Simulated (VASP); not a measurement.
# MnRh (Pm-3m) in VASP: further runs, part 2 of 3

VASP 6.6.1. Earlier steps stand in the parts before.

### 3 Single point, PBEsol, collinear spin, ferromagnetic start (12.50 Å³/atom)

File INCAR:

```
ALGO = Fast ; EDIFF = 1E-6
ENCUT = 520 ; GGA = PS
ISIF = 2 ; ISMEAR = 0
ISPIN = 2 ; LASPH = T
LCHARG = F ; LMAXMIX = 4
LORBIT = 11 ; LREAL = F
LWAVE = F ; MAGMOM = 3.5 1
NBANDS = 25 ; NELM = 150
NUPDOWN = 4.5 ; PREC = Accurate
SIGMA = 0.15
```

File KPOINTS:

```
k-points
0
Gamma
  16 16 16
```

File POSCAR:

```
MnRh
1.0
    2.9239397623      0.0000000000      0.0000000000
    0.0000000000      2.9239397623      0.0000000000
    0.0000000000      0.0000000000      2.9239397623
Mn Rh
1 1
Direct
    0.0000000000      0.0000000000      0.0000000000
    0.5000000000      0.5000000000      0.5000000000
```

Potentials or basis: VASP PAW PBE potentials, release 64 (Mn_pv, Rh_pv).

Started as:

```console
$ cat potpaw_PBE.64/Mn_pv/POTCAR potpaw_PBE.64/Rh_pv/POTCAR > POTCAR
$ mpirun -np 1 vasp_std > vasp.out
```

OUTCAR:

```text
EDIFF = 1E-6
   ENCUT = 520
   GGA = PS
   ISIF = 2
   ISMEAR = 0
   ISPIN = 2
   LASPH = T
   LORBIT = 11
   LREAL = F
   NELM = 150
   NUPDOWN = 4.5
   PREC = Accurate

 ion  position               nearest neighbor table
   1  0.000  0.000  0.000-   2 2.53   2 2.53   2 2.53   2 2.53   2 2.53   2 2.53   2 2.53   2 2.53

   2  0.500  0.500  0.500-   1 2.53   1 2.53   1 2.53   1 2.53   1 2.53   1 2.53   1 2.53   1 2.53

  LATTYP: Found a simple cubic cell.
 ALAT       =     2.9239397623

  Lattice vectors:

 A1 = (   2.9239397623,   0.0000000000,   0.0000000000)
 A2 = (   0.0000000000,   2.9239397623,   0.0000000000)
 A3 = (   0.0000000000,   0.0000000000,   2.9239397623)

Analysis of symmetry for initial positions (statically):
=====================================================================
 Subroutine PRICEL returns:
 Original cell was already a primitive cell.

 Routine SETGRP: Setting up the symmetry group for a
 simple cubic supercell.

 Subroutine GETGRP returns: Found 48 space group operations
 (whereof 48 operations were pure point group operations)
 out of a pool of 48 trial point group operations.

The static configuration has the point symmetry O_h .

Analysis of symmetry for dynamics (positions and initial velocities):
=====================================================================
 Subroutine PRICEL returns:
 Original cell was already a primitive cell.

 Routine SETGRP: Setting up the symmetry group for a
 simple cubic supercell.

 Subroutine GETGRP returns: Found 48 space group operations
 (whereof 48 operations were pure point group operations)
 out of a pool of 48 trial point group operations.

The dynamic configuration has the point symmetry O_h .

Analysis of structural, dynamic, and magnetic symmetry:
=====================================================================
 Subroutine PRICEL returns:
 Original cell was already a primitive cell.

 Routine SETGRP: Setting up the symmetry group for a
 simple cubic supercell.

 Subroutine GETGRP returns: Found 48 space group operations
 (whereof 48 operations were pure point group operations)
 out of a pool of 48 trial point group operations.

The overall configuration has the point symmetry O_h .

 Subroutine INISYM returns: Found 48 space group operations
 (whereof 48 operations are pure point group operations),
 and found     1 'primitive' translations

----------------------------------------------------------------------------------------

                                     Primitive cell

  volume of cell :      24.9980

  direct lattice vectors                    reciprocal lattice vectors
     2.923939762  0.000000000  0.000000000     0.342004310  0.000000000  0.000000000
     0.000000000  2.923939762  0.000000000     0.000000000  0.342004310  0.000000000
     0.000000000  0.000000000  2.923939762     0.000000000  0.000000000  0.342004310

  length of vectors
     2.923939762  2.923939762  2.923939762     0.342004310  0.342004310  0.342004310

[... 64 lines left out ...]
   total plane-waves  NPLWV =  13824
   dimension x,y,z NGX =    24 NGY =   24 NGZ =   24
   dimension x,y,z NGXF=    48 NGYF=   48 NGZF=   48
   ions per type =               1   1
   NGX,Y,Z   is equivalent  to a cutoff of  13.65, 13.65, 13.65 a.u.
   NGXF,Y,Z  is equivalent  to a cutoff of  27.29, 27.29, 27.29 a.u.
 SYSTEM =  unknown system
   PREC   = accura    normal or accurate (medium, high low for compatibility)
   ISTART =      0    job   : 0-new  1-cont  2-samecut
   ICHARG =      2    charge: 1-file 2-atom 10-const
   ISPIN  =      2    spin polarized calculation?
   LNONCOLLINEAR =      F non collinear calculations
   LSORBIT =      F    spin-orbit coupling
   LASPH  =      T    aspherical Exc in radial PAW
   ENCUT  =  520.0 eV  38.22 Ry    6.18 a.u.   5.44  5.44  5.44*2*pi/ulx,y,z
   NELM   =    150;   NELMIN=  2; NELMDL= -5     # of ELM steps
   EDIFF  = 0.1E-05   stopping-criterion for ELM
   LREAL  =      F    real-space projection
   EDIFFG = 0.1E-04   stopping-criterion for IOM
   NSW    =      0    number of steps for IOM
   IBRION =     -1    ionic relax: 0-MD 1-quasi-New 2-CG
   NFREE  =      0    steps in history (QN), initial steepest desc. (CG)
   ISIF   =      2    stress and relaxation
   ISYM   =      2    0-nonsym 1-usesym 2-fastsym
   POTIM  = 0.5000    time-step for ionic-motion
   TEBEG  =    0.0;   TEEND  =   0.0 temperature during run
   PSTRESS=    0.0 pullay stress
   NELECT =      28.0000    total number of electrons
   NUPDOWN=       4.5000    fix difference up-down
   EMIN   =  10.00;   EMAX   =-10.00  energy-range for DOS
   EFERMI =   0.00;   METHOD = LEGACY
   ISMEAR =     0;   SIGMA  =   0.15  broadening in eV -4-tet -1-fermi 0-gaus
   EFERMI_NEDOS =   21; number of points for ismear=-14 and -15
   IALGO  =     68    algorithm
   IMIX   =      4    mixing-type and parameters
     AMIX     =   0.40;   BMIX     =  1.00
     AMIX_MAG =   1.60;   BMIX_MAG =  1.00
  volume/ion in A,a.u.               =      12.50        84.35
  Fermi-wavevector in a.u.,A,eV,Ry     =   1.700170  3.212856 39.328715  2.890579
  Thomas-Fermi vector in A             =   2.780354
   LORBIT       =     11    0 simple, 1 ext, 2 COOP (PROOUT), +10 PAW based schemes
   GGA     = PS    functional components
   LHFCALC =     F    Hartree Fock is set to
   AEXX    =    0.0000 exact exchange contribution
   IVDW    =     0    specifies the selected vdW correction
   LEPSILON=     F    determine dielectric tensor
   LRPA    =     F    only Hartree local field effects (RPA)
 spin polarized calculation
 RMM-DIIS sequential band-by-band and
 Gauss-broadening in eV      SIGMA  =   0.15
  energy-cutoff  :      520.00
  volume of cell :       25.00
 maximum number of plane-waves:       695
 NGX is ok and might be reduce to    24
   NGX = 11   NGY = 11   NGZ = 11

 number of electron      27.9999995 magnetization       4.4999996

 Free energy of the ion-electron system (eV)
  ---------------------------------------------------
  ext. energy  EPLUGINS =         0.00000000
  ---------------------------------------------------
  free energy    TOTEN  =       -17.74717034 eV

  energy without entropy =      -17.72995450  energy(sigma->0) =      -17.73856242

 E-fermi :  10.4012     XC(G=0): -13.9923

 val. band max:       11.5447287812   @ k =   0.1875   0.0625   0.0000
 cond. band min:      10.4252866447   @ k =   0.4375   0.0000   0.0000
 fundamental gap:     -1.1194421364
 Fermi energy:        11.5460667729

 spin component 1

 k-point     1 :       0.0000    0.0000    0.0000
  band No.  band energies     occupation
      1     -38.2193      1.00000
      2     -38.2193      1.00000
      3     -38.2193      1.00000
      4     -35.3563      1.00000
      5     -35.3563      1.00000
      6     -35.3563      1.00000
[... 661 lines left out ...]
     24      30.2627      0.00000
     25      31.4939      0.00000

 [... further k-points ...]

 spin component 2

 k-point     1 :       0.0000    0.0000    0.0000
  band No.  band energies     occupation
      1     -34.8953      1.00000
      2     -34.8953      1.00000
      3     -34.8953      1.00000
      4     -34.3113      1.00000
      5     -34.3113      1.00000
      6     -34.3113      1.00000
[... 661 lines left out ...]
     24      30.8836      0.00000
     25      32.4493      0.00000

 [... further k-points ...]
[... 5 lines left out ...]
  --------------------------------------------------------------------------------------
  -------------------------------------------------------------------------------------
  Total        3.3593651      3.3593651      3.3593651     -0.0000000      0.0000000      0.0000000
  in kB      215.3091699    215.3091699    215.3091699     -0.0000000      0.0000000      0.0000000
  external PRESSURE =     215.3091699 kB  Pullay stress =       0.0000000 kB

 VOLUME and BASIS-vectors are now :
 -----------------------------------------------------------------------------
  energy-cutoff  :      520.00
  volume of cell :       25.00
      direct lattice vectors                 reciprocal lattice vectors
     2.923939762  0.000000000  0.000000000     0.342004310  0.000000000  0.000000000
     0.000000000  2.923939762  0.000000000     0.000000000  0.342004310  0.000000000
     0.000000000  0.000000000  2.923939762     0.000000000  0.000000000  0.342004310

 POSITION                                       TOTAL-FORCE (eV/Angst)
 -----------------------------------------------------------------------------------
      0.00000      0.00000      0.00000         0.000000      0.000000      0.000000
      1.46197      1.46197      1.46197         0.000000      0.000000      0.000000
 -----------------------------------------------------------------------------------
    total drift:                                0.000000      0.000000     -0.000000

  FREE ENERGIE OF THE ION-ELECTRON SYSTEM (eV)
  ---------------------------------------------------
  free  energy   TOTEN  =       -17.7471703440 eV

  energy  without entropy=      -17.7299544980  energy(sigma->0) =      -17.73856242

 total charge

# of ion       s       p       d       tot
------------------------------------------
    1        0.387   6.340   5.035  11.762
    2        0.434   6.312   7.253  13.998
--------------------------------------------------
tot          0.821  12.652  12.288  25.761

 magnetization (x)

# of ion       s       p       d       tot
------------------------------------------
    1        0.024   0.042   3.465   3.530
    2       -0.009   0.028   0.770   0.789
--------------------------------------------------
tot          0.014   0.070   4.235   4.319
```

Wall time 59 s (1 thread of Intel Xeon 6975P-C (Granite Rapids), shared host); peak memory 0.27 GiB.

What came out:

```
Free energy                                           : -17.7472 eV
Pressure                                              : 21.5 GPa
Net moment                                            : 4.50 μB per cell
Site moments                                          : Mn +3.53; Rh +0.79 μB
Valence electrons inside the program's atomic spheres : Mn 11.76; Rh 14.00
```

Caveat: the cell stands under pressure; the PAW data sets were made with another functional, which shifts forces and pressure a little; the total moment is fixed, so each spin has its own Fermi level and the state may be an excited one.

### 4 Single point, PBEsol, collinear spin, ferromagnetic start (12.50 Å³/atom)

File INCAR:

```
ALGO = Normal ; EDIFF = 1E-6
ENCUT = 520 ; GGA = PS
ISIF = 2 ; ISMEAR = 0
ISPIN = 2 ; LASPH = T
LCHARG = F ; LMAXMIX = 4
LORBIT = 11 ; LREAL = F
LWAVE = F ; MAGMOM = 1.75 0.5
NBANDS = 25 ; NELM = 150
NUPDOWN = 2.25 ; PREC = Accurate
SIGMA = 0.15
```

KPOINTS is that of step 3.

POSCAR is that of step 3.

Started as:

```console
$ cat potpaw_PBE.64/Mn_pv/POTCAR potpaw_PBE.64/Rh_pv/POTCAR > POTCAR
$ mpirun -np 1 vasp_std > vasp.out
```

Run time: 58 s. Hardware: 1 thread of Intel Xeon 6975P-C (Granite Rapids), shared host; peak memory 0.27 GiB.

Results (log left out):

| Quantity | Value |
| --- | --- |
| Free energy | -17.4807 eV |
| Pressure | 5.0 GPa |
| Net moment | 2.25 μB per cell |
| Site moments | Mn +2.23; Rh -0.03 μB |
| Valence electrons inside the program's atomic spheres | Mn 11.79; Rh 13.92 |

Caveat: the cell stands under pressure; the PAW data sets were made with another functional, which shifts forces and pressure a little; the total moment is fixed, so each spin has its own Fermi level and the state may be an excited one.

(Part 2 of 3 ends here.)
